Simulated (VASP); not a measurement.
**RbCaH3: single point with r2SCAN**

RbCaH3:

```
CELL_PARAMETERS angstrom
4.54700 0.00000 0.00000
0.00000 4.54700 0.00000
0.00000 0.00000 4.54700
ATOMIC_POSITIONS crystal
Rb 0.00952 0.00952 0.00952
Ca 0.50000 0.50000 0.50000
H 0.00000 0.50000 0.50000
H 0.50000 0.00000 0.50000
H 0.50000 0.50000 0.00000
```

This cell differs from its parent crystal: all Rb atoms moved +0.075 Å, as atom 1 along Cartesian [1 1 1].

| Item | Value |
| --- | --- |
| Program | VASP 6.6.1 |
| Task | single point |
| Functional | r2SCAN |
| Potentials or basis | VASP PAW PBE potentials, release 64 (Rb_sv, Ca_sv, H) |
| Cutoff | 520 eV |
| k mesh | 6 × 6 × 6 |
| Occupations | gaussian, width 0.05 eV |
| Spin | no spin polarisation |
| Dipole correction | no |
| Further INCAR settings | ALGO = Normal; EDIFF = 1e-07; NBANDS = 19 |

| Item | Value |
| --- | --- |
| Pressure | -0.4 GPa |
| Largest force | 0.084 eV/Å |
| Band gap on the k mesh | 3.78 eV, direct |

Forces on the atoms (eV/Å):
```
Rb  -0.048 -0.048 -0.048
Ca   0.040  0.040  0.040
H    0.012 -0.002 -0.002
H   -0.002  0.012 -0.002
H   -0.002 -0.002  0.012
```

Levels at points of the mesh, in eV from the valence-band top:
| k point | band 9 | band 10 | band 11 | band 12 | band 13 | band 14 |
| --- | --- | --- | --- | --- | --- | --- |
| (0.00, 0.00, 0.00) | -2.65 | -0.33 | -0.33 | 6.87 | 6.87 | 6.87 |
| (0.50, 0.00, 0.00) | -1.45 | -0.62 | -0.11 | 6.28 | 6.32 | 6.55 |
| (0.50, 0.50, 0.00) | -1.08 | 0.00 | 0.00 | 3.78 | 5.72 | 5.72 |
| (0.50, 0.50, 0.50) | -0.18 | -0.18 | -0.18 | 5.03 | 5.03 | 5.03 |

It took 2.1 min on 1 thread of Intel(R) Xeon(R) 6975P-C (Granite Rapids), with other jobs on the host, peak memory 0.25 GiB.

Caveat: the cell differs from its parent crystal (all Rb atoms moved +0.075 Å, as atom 1 along Cartesian [1 1 1]); the PAW data sets were made with another functional, which shifts forces and pressure a little. A k mesh can miss the band edges.
